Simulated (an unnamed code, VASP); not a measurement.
# Cross-check of HfS2 between VASP and the unnamed code

Aim: how closely do two programs agree when they are given the same cell, functional and k mesh? Of the first pair: The structure shown is the start of the unnamed-code relaxation below; VASP solves that cell, so the two are compared at the walk's first step.

Program: the unnamed code. Level of theory: plane waves, with VASP 6.6.1 beside it; PBE with D3(BJ). Results are calculated unless marked as measured.

## 1. The starting structure

The structure is trigonal, space group P-3m1 (No. 164). Conventional cell: a = 3.588 Å, b = 3.588 Å, c = 5.740 Å, α = 90.00°, β = 90.00°, γ = 120.00°. Nearest to Hf lie 6 S at 2.53 Å. Nearest to S lie 3 Hf at 2.53 Å. Farther neighbours and most contacts between anions are not listed.

Coordinates:

```cif
data_structure
_symmetry_space_group_name_H-M 'P-3m1'
_symmetry_Int_Tables_number 164
_cell_length_a 3.5880
_cell_length_b 3.5880
_cell_length_c 5.7397
_cell_angle_alpha 90.000
_cell_angle_beta 90.000
_cell_angle_gamma 120.000
_cell_volume 63.99
loop_
_atom_site_label
_atom_site_type_symbol
_atom_site_symmetry_multiplicity
_atom_site_Wyckoff_symbol
_atom_site_fract_x
_atom_site_fract_y
_atom_site_fract_z
_atom_site_occupancy
Hf1 Hf 1 a 0.00000 0.00000 0.00000 1
S1 S 2 d 0.66667 0.33333 0.74758 1
```

## 2. The unnamed code: relaxation, PBE with D3(BJ)

The unnamed code runs on its default PAW (the set named soft_2) files.

The two programs are compared at the cell with which this relaxation starts, whose forces are those of its first step.

Input file input.yaml:

```yaml
crystal:
  lattice:
    - [3.5879833529, 0.0, 0.0]
    - [-1.7939916765, 3.107284732, 0.0]
    - [0.0, 0.0, 5.7396931905]
  atoms:
    - { symbol: Hf, position: [0.0, 0.0, 0.0] }
    - { symbol: S, position: [0.6666666667, 0.3333333333, 0.7475811683] }
    - { symbol: S, position: [0.3333333333, 0.6666666667, 0.2524188317] }
kpoints:
  mp_grid: { grid: [9, 9, 4] }
hamiltonian:
  xc: pbe
  dispersion: d3bj
scf:
  occupations: { method: fixed }
output:
  forces: true
  stress: true
  eigenvalues: true
relax:
  adjacent_minimum: "off"
  f_tol: 0.001
  max_steps: 60
  cell: { stress_tol: 0.01, fix: [volume] }
```

Launch:

```
$ dft run input.yaml --threads 8 --pin off --max-ram 14336MiB --backend cpu --events-out ev --progress --plain --runs-dir out
```

Numbers of over 12 decimals in the logs are rounded to 6 here.

What it wrote:

```text
Engine: dft, x86_64-unknown-linux-gnu
Pseudopotentials: kind: paw
Pseudopotential: Hf, paw, valence charge 26, recommended cutoff 420 eV (normal), Hf.paw
Pseudopotential: S, paw, valence charge 6, recommended cutoff 420 eV (normal), S.paw
Functional definition: PBE
  parameter kappa = 0.804
  parameter beta = 0.066725
  exchange = pbe_x(kappa = kappa, mu = beta*pi^2/3)
  correlation = pbe_c(beta = beta)
Crystal: 3 atoms, lattice volume = 63.991 Å³
Basis set: ecut = 420 eV, 1237 PW (Γ), exchange–correlation on 48×48×80 points (8 copies of the dense FFT grid, shifted against one another)
Bands: 23, of which v1, the nominal top of the filled ones, is band 19 counted from 1 (18 counted from 0)
Symmetry: 12 space group operations
Space group: P-3m1 (ITA 164), of the structure as read, at distance tolerance 4.0e-5 Å
k-points: 43 of 324
Non-local potential: Hf, projectors of the file, l = 0: 3, l = 1: 2, l = 2: 2, l = 3: 3
Non-local potential: S, projectors of the file, l = 0: 2, l = 1: 2, l = 2: 2
PAW form: soft (Blöchl's): semilocal exchange-correlation on the pseudo side does not see the compensation charge
PAW one-centre angular grid: Hf, 590 points (default); XC on 64 Gauss nodes
PAW one-centre angular grid: S, 110 points (default); XC on 64 Gauss nodes
Initial density: superposition of atomic densities (neutral atoms: chi_scale 0, normalization atom), corrected by the library's trained network
Initial wavefunctions: pseudopotential atomic-orbital guess
Functional: x = pbe(κ = 0.804, μ = 0.219515), c = pbe(β = 0.066725)
SCF iter   1: F=—  HF=-17531.158677 eV  |F-HF|=—  |Δ(HF+E_count)|=         —  Δρ=1.40e-3  dr2=5.38e-4  ethr=1.77e-3  ⟨swp⟩=5.0  Hψ=3739  notcnv=0  defer=82
preconditioner: auto → Resta (q_TF=auto, 2.501 Å⁻¹)  ε∞=5.7  [insulator: Δε(μ)=0.864 eV  Ē_g=11.784 eV  n_scr=22 (ndim 8)  ℏωp=25.4 eV  f_vac=0.040  ε∞_Penn≈5.7]
SCF iter   2: F=—  HF=-17531.158218 eV  |F-HF|=—  |Δ(HF+E_count)|=   4.58e-4  Δρ=8.56e-4  dr2=2.27e-4  ethr=1.42e-6  ⟨swp⟩=2.8  Hψ=2338  notcnv=0  defer=83
SCF iter   3: F=—  HF=-17531.158555 eV  |F-HF|=—  |Δ(HF+E_count)|=   3.37e-4  Δρ=2.01e-4  dr2=8.71e-5  ethr=5.96e-7  ⟨swp⟩=2.0  Hψ=1584  notcnv=0  defer=84
SCF iter   4: F=—  HF=-17531.158629 eV  |F-HF|=—  |Δ(HF+E_count)|=   7.35e-5  Δρ=8.54e-5  dr2=1.38e-5  ethr=2.29e-7  ⟨swp⟩=2.0  Hψ=1116  notcnv=0
SCF iter   5: F=—  HF=-17531.158632 eV  |F-HF|=—  |Δ(HF+E_count)|=   2.85e-6  Δρ=3.65e-5  dr2=1.35e-6  ethr=3.64e-8  ⟨swp⟩=2.0  Hψ=1589  notcnv=0
SCF iter   6: F=—  HF=-17531.158632 eV  |F-HF|=—  |Δ(HF+E_count)|=   2.66e-7  Δρ=2.09e-5  dr2=5.44e-7  ethr=3.55e-9  ⟨swp⟩=2.0  Hψ=1763  notcnv=0  defer=1
SCF iter   7: F=-17531.158632 eV  HF=-17531.158632 eV  |F-HF|=3.83e-8  |Δ(HF+E_count)|=   1.06e-7  Δρ=6.63e-6  dr2=4.50e-8  ethr=2.63e-10  ⟨swp⟩=5.1  Hψ=5114  notcnv=0
SCF 1 converged in 7 iterations: F = -17531.158632 eV  dr2 = 4.50e-8
  greatest PAW one-centre occupation: 0.999 electrons in one spin orbital (limit 2), on the Hf atom at site 0 (counted from 0), in its partial waves of l = 0
relax step   1: F+E_penalty+E_count = -17531.15863205 eV  Δ(F+E_penalty+E_count) = +0.000e0 eV  max|allowed force component| = 1.868e-1 eV/Å  Δτ_max = 0.0000 Å  P = +1.587 GPa  Ω = 63.991 Å³  fix = [volume]  reactions: volume +1.587 GPa  (7 SCF iters, dr2 threshold 1.00e-7 eV, accepted)
[...]
relax step   2: F+E_penalty+E_count = -17531.15890245 eV  Δ(F+E_penalty+E_count) = -2.704e-4 eV  max|allowed force component| = 1.969e-1 eV/Å  Δτ_max = 0.0320 Å  P = -0.413 GPa  Ω = 63.991 Å³  fix = [volume]  reactions: volume -0.413 GPa  (6 SCF iters, dr2 threshold 3.00e-7 eV, accepted)
[...]
relax step   3: F+E_penalty+E_count = -17531.16187308 eV  Δ(F+E_penalty+E_count) = -2.971e-3 eV  max|allowed force component| = 1.241e-3 eV/Å  Δτ_max = 0.0153 Å  P = +0.493 GPa  Ω = 63.991 Å³  energy of the carried Pulay correction = -4.910e-18 eV  fix = [volume]  reactions: volume +0.493 GPa  (5 SCF iters, dr2 threshold 3.00e-7 eV, accepted)
[...]
relax step   4: F+E_penalty+E_count = -17531.16188950 eV  Δ(F+E_penalty+E_count) = -1.643e-5 eV  max|allowed force component| = 1.485e-4 eV/Å  Δτ_max = 0.0004 Å  P = +0.524 GPa  Ω = 63.991 Å³  energy of the carried Pulay correction = -4.910e-18 eV  fix = [volume]  reactions: volume +0.524 GPa  (5 SCF iters, dr2 threshold 1.14e-8 eV, accepted)
[...]
relax step   5: F+E_penalty+E_count = -17531.16189666 eV  Δ(F+E_penalty+E_count) = -7.155e-6 eV  max|allowed force component| = 1.266e-4 eV/Å  Δτ_max = 0.0000 Å  P = +0.524 GPa  Ω = 63.991 Å³  fix = [volume]  reactions: volume +0.524 GPa  stress off target by 9.95e-3 GPa on what of the cell is left free  SCF on the basis re-selected at this cell (its energy is not comparable with the rows above)  (7 SCF iters)
basis re-selected at this cell: Δ(F+E_penalty+E_count) = -7.155e-6 eV, ΔP = -0.001 GPa vs the last step (what re-selecting the basis moved, of the pressure what is left beyond the Pulay correction that the steps carried, after the strain that the cell walked since its last selection, with what the two solves' SCF thresholds leave and, on support functions, any second-order correction that the steps lacked; it is no measure of the basis error at this ecutwfc). The dense FFT grid was sized anew with the basis: this SCF ran on 25×25×40 points, the steps before it on 24×24×40, so part of this shift can come from that change (see relax.cell in the input reference). [rest of the remark cut]
SCF converged after 7 iterations
Free energy (F): -17531.161897 eV
Harris-Foulkes:  -17531.161897 eV  (|F-HF|=1.09e-11)
Internal energy: -17531.161897 eV  (E = F + TS)
E sigma→0 (E₀):  -17531.161897 eV
Fermi energy:    9.960120 eV
--- Per-component energies (eV) ---
  E_band       = -181.402584
  E_kinetic    = 635.584935
  E_local      = -7929.652901  (includes V_loc(G=0)·N_el)
  E_nonlocal   = -1186.716328
  E_hartree    = 3663.028891
  E_xc         = -494.589056
  E_vxc        = -441.469594  (∫ρ·V_xc dr)
  E_paw        = -8127.591545  (= ΣΔE_a)
  E_vpaw       = 1414.793522  (= ΣTr[D̂ρ^β])
  E_aug_tail   = 0.000002  (compensation charges beyond the density's cutoff)
  E_ewald      = -4090.186030
  E_disp       = -1.039864  (pairwise vdW)
  E_smearing   = -0.000000  (= −TS)
  E_closure    = -0.000000  (closes the sum)
  Σ components = -17531.161897   (vs F -17531.161897, Δ=0.00e0)
--- Forces (eV/Å), atoms counted from 1 ---
  atom   1  Hf     0.00000000     0.00000000     0.00000000
  atom   2  S     -0.00000000    -0.00000000    -0.00012659
  atom   3  S      0.00000000     0.00000000     0.00012659
  max |Σ_I F_I| component: 2.71e-20 eV/Å
--- Stress (GPa, compression-positive) ---
        0.528584      -0.000000       0.000000
       -0.000000       0.528584      -0.000000
        0.000000      -0.000000       0.513654
  P = ⅓ Tr σ = 0.5236 GPa (5.236 kbar)
--- Band table (eV; the first three rows and the last of 43) ---
  k-point 0: bands = [... 15 lower, 6.9860, 9.7370, 9.7370, 9.9601, 11.7587, 11.7587, 12.2981, 15.0313]
  k-point 1: bands = [... 15 lower, 7.0168, 8.9301, 9.6338, 9.6338, 11.7270, 11.7270, 12.5275, 15.3153]
  k-point 2: bands = [... 15 lower, 7.0490, 7.7377, 9.5334, 9.5334, 11.6947, 11.6947, 12.6125, 15.6368]
  k-point 42: bands = [... 15 lower, 6.0552, 7.3764, 7.9405, 7.9405, 12.6306, 13.0435, 13.0435, 16.1877]
--- Relaxed structure (4 steps of the walk, 4 accepted, 1 SCFs on fresh bases) ---
  F+E_penalty+E_count = -17531.16189666 eV   max|allowed force component| = 1.266e-4 eV/Å   (the final SCF, on the basis selected at the relaxed cell)
  cell:  # Å, volume = 63.9912 Å³
    - [3.597065, 2.8940651574792056e-11, 0]
    - [-1.798533, 3.115150, -1.6762225405910153e-19]
    - [0, -2.681451432639448e-19, 5.710747]
  atoms:
    - { symbol: Hf, position: [0, 0, -1.0074426271007072e-19] }
    - { symbol: S, position: [0.666667, 0.333333, 0.744722] }
    - { symbol: S, position: [0.333333, 0.666667, 0.255278] }
```

Wall time 3.4 s (8 threads of Intel Xeon Platinum 8488C (Sapphire Rapids), shared host); peak memory 0.53 GiB.

In the SCF lines HF is the Harris–Foulkes energy and dr2 the Hartree energy of the density residual, in eV; the loop may stop once dr2 is under the threshold and the program's other checks hold. Hψ counts applications of the Hamiltonian.

## 3. VASP: single point, PBE with D3(BJ), start cell, pair 1

The same cell, functional and mesh now go to VASP, with its own data sets.

Lines of VASP's logs that name or quote its potential files are left out.

Input file INCAR:

```
SYSTEM = HfS2
PREC = Accurate
ENCUT = 400
EDIFF = 1E-06
NELM = 120
ISMEAR = 0
SIGMA = 0.01
LREAL = .FALSE.
ALGO = Normal
GGA = PE
IVDW = 12
NBANDS = 17
LASPH = .TRUE.
LORBIT = 11
LWAVE = .FALSE.
LCHARG = .FALSE.
ISIF = 2
GGA_COMPAT = .FALSE.
EFERMI = MIDGAP
KPAR = 2
```

Input file POSCAR:

```
HfS2
1.0
    3.5879830000      0.0000000000      0.0000000000
   -1.7939920000      3.1072850000      0.0000000000
    0.0000000000      0.0000000000      5.7396930000
Hf S
1 2
Direct
    0.0000000000      0.0000000000      0.0000000000
    0.6666666667      0.3333333333      0.7475811860
    0.3333333333      0.6666666667      0.2524188140
```

Input file KPOINTS:

```
Automatic mesh
0
Gamma
9 9 4
0 0 0
```

The projector-augmented-wave data sets are Hf_pv and S (PBE family, release 64).

Launch:

```
$ mpirun -np 2 vasp_std
```

What it wrote:

```text
[banner, memory and clock lines left out]
running    2 mpi-ranks, on    1 nodes
 distrk:  each k-point on    1 cores,    2 groups
 distr:  one band on    1 cores,    1 groups

 POSCAR found type information on POSCAR HfS
 POSCAR found :  2 types and       3 ions
 LDA part: xc-table for (Slater+PW92), standard interpolation
 POSCAR, INCAR and KPOINTS ok, starting setup
 FFT: planning ... GRIDC
 FFT: planning ... GRID_SOFT
 FFT: planning ... GRID
 WAVECAR not read
 entering main loop
       N       E                     dE             d eps       ncg     rms          rms(c)
DAV:   1     0.792424523360E+02    0.79242E+02   -0.96656E+03  1478   0.942E+02
DAV:   2    -0.201485058216E+02   -0.99391E+02   -0.96686E+02  1958   0.218E+02
DAV:   3    -0.245198299502E+02   -0.43713E+01   -0.43584E+01  1963   0.415E+01
DAV:   4    -0.245700770744E+02   -0.50247E-01   -0.50226E-01  2047   0.522E+00
DAV:   5    -0.245710645327E+02   -0.98746E-03   -0.98736E-03  2062   0.665E-01    0.514E+01
DAV:   6    -0.229426154420E+02    0.16284E+01   -0.45182E+00  1698   0.104E+01    0.378E+01
DAV:   7    -0.229063515205E+02    0.36264E-01   -0.16837E+00  2005   0.753E+00    0.324E+00
DAV:   8    -0.228479137180E+02    0.58438E-01   -0.26133E-01  1754   0.298E+00    0.188E+00
DAV:   9    -0.228445413864E+02    0.33723E-02   -0.29352E-02  1946   0.101E+00    0.680E-01
DAV:  10    -0.228446798032E+02   -0.13842E-03   -0.28845E-03  1834   0.292E-01    0.355E-01
DAV:  11    -0.228447469375E+02   -0.67134E-04   -0.19790E-04  1904   0.922E-02    0.219E-01
DAV:  12    -0.228447348302E+02    0.12107E-04   -0.50177E-05  1810   0.385E-02    0.328E-02
DAV:  13    -0.228447364013E+02   -0.15712E-05   -0.52734E-06  1972   0.137E-02    0.463E-03
DAV:  14    -0.228447365819E+02   -0.18054E-06   -0.45531E-07  1185   0.406E-03
   1 F= -.23883562E+02 E0= -.23883562E+02  d E =0.000000E+00
```

Parts of OUTCAR (step 3):

```text
ion  position               nearest neighbor table
   1  0.000  0.000  0.000-   2 2.53   3 2.53   3 2.53   2 2.53   2 2.53   3 2.53
   2  0.667  0.333  0.748-   1 2.53   1 2.53   1 2.53
   3  0.333  0.667  0.252-   1 2.53   1 2.53   1 2.53

  LATTYP: Found a hexagonal cell.
 ALAT       =     3.5879830000
 C/A-ratio  =     1.5996990510

 Subroutine GETGRP returns: Found 12 space group operations
 (whereof 12 operations were pure point group operations)

The static configuration has the point symmetry D_3d.

 Found     43 irreducible k-points:

   k-points           NKPTS =     43   k-points in BZ     NKDIM =     43   number of bands    NBANDS=     17

   dimension x,y,z NGX =    24 NGY =   24 NGZ =   40
   dimension x,y,z NGXF=    48 NGYF=   48 NGZF=   80

   ENCUT  =  400.0 eV  29.40 Ry    5.42 a.u.   5.85  5.85  9.36*2*pi/ulx,y,z

   NELECT =      22.0000    total number of electrons

 k-points in reciprocal lattice and weights: Automatic mesh
   0.00000000  0.00000000  0.00000000       0.003
   0.11111111  0.00000000  0.00000000       0.019
   0.22222222  0.00000000  0.00000000       0.019
   0.33333333  0.00000000  0.00000000       0.019
   0.44444444  0.00000000  0.00000000       0.019
   0.11111111  0.11111111  0.00000000       0.019
   0.22222222  0.11111111  0.00000000       0.037
   0.33333333  0.11111111  0.00000000       0.037
   0.44444444  0.11111111  0.00000000       0.019
[...]
0.33333333  0.22222222  0.50000000       0.037
   0.33333333  0.33333333  0.50000000       0.006

 average (electrostatic) potential at core
       1 -38.7058       2 -86.8077       3 -86.8077

 E-fermi :   4.2963

 k-point     1 :       0.0000    0.0000    0.0000
  band No.  band energies     occupation
    ...
      7       0.9302      2.00000
      8       0.9302      2.00000
      9       3.6859      2.00000
     10       3.6859      2.00000
     11       3.8529      2.00000
     12       5.7308      0.00000
     13       5.7308      0.00000
     14       6.2888      0.00000
     15       9.0975      0.00000
     16       9.0975      0.00000
    ...

 k-point     2 :       0.1111    0.0000    0.0000
  band No.  band energies     occupation
    ...
      7       0.7667      2.00000
      8       1.0066      2.00000
      9       2.7936      2.00000
     10       3.3326      2.00000
     11       3.8178      2.00000
     12       5.7181      0.00000
     13       6.1457      0.00000
     14       6.5157      0.00000
     15       8.7626      0.00000
     16       9.1008      0.00000
    ...

 k-point     3 :       0.2222    0.0000    0.0000
  band No.  band energies     occupation
    ...
      7       0.5053      2.00000
      8       1.1708      2.00000
      9       1.3004      2.00000
     10       2.7842      2.00000
     11       3.3933      2.00000
     12       5.3958      0.00000
     13       6.8262      0.00000
     14       7.0437      0.00000
     15       9.1701      0.00000
     16       9.3282      0.00000
    ...

 Edisp (eV)   -1.03883

  Total       0.41384     0.41384     0.37892    -0.00000     0.00000     0.00000
  in kB      10.36141    10.36141     9.48716    -0.00000     0.00000     0.00000
  external pressure =       10.07 kB  Pullay stress =        0.00 kB

  energy-cutoff  :      400.00
  volume of cell :       63.99
      direct lattice vectors                 reciprocal lattice vectors
     3.587983000  0.000000000  0.000000000     0.278708121  0.160912224  0.000000000
    -1.793992000  3.107285000  0.000000000     0.000000000  0.321824358  0.000000000
     0.000000000  0.000000000  5.739693000     0.000000000  0.000000000  0.174225346

 POSITION                                       TOTAL-FORCE (eV/Angst)
 -----------------------------------------------------------------------------------
      0.00000      0.00000      0.00000         0.000000      0.000000      0.000000
      1.79399      1.03576      4.29089        -0.000000      0.000000     -0.122769
     -0.00000      2.07152      1.44881         0.000000      0.000000      0.122769
 -----------------------------------------------------------------------------------
    total drift:                               -0.000000      0.000000     -0.000000

  FREE ENERGIE OF THE ION-ELECTRON SYSTEM (eV)
  ---------------------------------------------------
  free  energy   TOTEN  =       -23.8835619118 eV

  energy  without entropy=      -23.8835619118  energy(sigma->0) =      -23.88356191

 total charge
# of ion       s       p       d       tot
------------------------------------------
    1        0.315   6.546   1.471   8.332
    2        1.344   2.435   0.000   3.779
    3        1.344   2.435   0.000   3.779
--------------------------------------------------
tot          3.002  11.416   1.471  15.889

[... 3 further parts left out ...]
```

The run ends at a pressure of 1.01 GPa, with forces up to 0.12 eV/Å.

## 4. Differences

Known differences besides the potentials themselves: fixed occupations in the unnamed code, narrow Gaussian smearing in VASP; the data sets hold 38 valence electrons in the unnamed code (on its default PAW (the set named soft_2) files) and 22 in VASP; the cutoff is 420 eV in the unnamed code and 400 eV in VASP. Total energies have different zeros and are not compared.

Forces (eV/Å; atoms numbered as in POSCAR):

```csv
atom,"unnamed code x, y, z","VASP x, y, z"
Hf1,"0.000, 0.000, 0.000","0.000, 0.000, 0.000"
S2,"0.000, 0.000, -0.187","0.000, 0.000, -0.123"
S3,"0.000, 0.000, 0.187","0.000, 0.000, 0.123"
```

The forces differ by 30 meV/Å r.m.s., which is 52.2 % of the r.m.s. force of 0.058 eV/Å (both taken over all components).

## 5. Other set-ups

Further runs change the set-up of one program: the unnamed code's method, potentials or start, or VASP's data sets, cutoff or form of LDA. The table gives that difference for each run.

```csv
run,r.m.s. force difference (meV/Å)
as above,30
VASP with the data sets Hf_sv and S and a cutoff of 520 eV,24
```

## 6. The unnamed code: relaxation, PBE with D3(BJ)

The two programs are compared at the cell with which this relaxation starts, whose forces are those of its first step. The cell compared in this pair holds 65.94 Å³, against 63.99 Å³ for the pair before.

The structure compared here is the start of the unnamed-code relaxation; VASP solves that cell, so the two are compared at the walk's first step.

Edit input.yaml of step 2 so:

```diff
@@ -2,5 +2,5 @@
   lattice:
-    - [3.5879833529, 0.0, 0.0]
-    - [-1.7939916765, 3.107284732, 0.0]
-    - [0.0, 0.0, 5.7396931905]
+    - [3.6240459035, 0.0, 0.0]
+    - [-1.8120229517, 3.1385158169, 0.0]
+    - [0.0, 0.0, 5.7973824147]
   atoms:
```

Launch:

```
$ dft run input.yaml --threads 8 --pin off --max-ram 14336MiB --backend cpu --events-out ev --progress --plain --runs-dir out
```

What it wrote:

```text
[...]
Crystal: 3 atoms, lattice volume = 65.940 Å³
Basis set: ecut = 420 eV, 1279 PW (Γ), exchange–correlation on 50×50×80 points (8 copies of the dense FFT grid, shifted against one another)
Bands: 23, of which v1, the nominal top of the filled ones, is band 19 counted from 1 (18 counted from 0)
Symmetry: 12 space group operations
[...]
k-points: 43 of 324
[...]
--- Relaxed structure (5 steps of the walk, 4 accepted, 1 SCFs on fresh bases) ---
[...]
cell:  # Å, volume = 65.9402 Å³
    - [3.614194, -2.878894799886969e-11, 0]
    - [-1.807097, 3.129984, 0]
    - [0, 0, 5.829031]
  atoms:
    - { symbol: Hf, position: [0, 0, 0] }
    - { symbol: S, position: [0.666667, 0.333333, 0.750446] }
    - { symbol: S, position: [0.333333, 0.666667, 0.249554] }
[key lines of the parts left out:]
SCF converged after 6 iterations
Free energy (F): -17531.161992 eV
Fermi energy:    9.369077 eV
P = ⅓ Tr σ = -0.4459 GPa (-4.459 kbar)
```

Wall time 4.5 s (8 threads of Intel Xeon Platinum 8488C (Sapphire Rapids), shared host); peak memory 0.54 GiB.

(Part 1 of 2 ends here.)

[Lines on the potential files, build, host, timing and source positions are cut from VASP's logs without a mark.]

[Logs are printed without paths, hosts, clocks, repeated set-up lines and the standing remarks that a program may print on its own settings, such as how far it seeks lower states.]

[Hosts, paths, dates, database ids (printed as entryN), source tags and the programs' standing remarks are cut or masked in the printed files.]

[VASP runs that did not converge can be left out without a line of their own.]
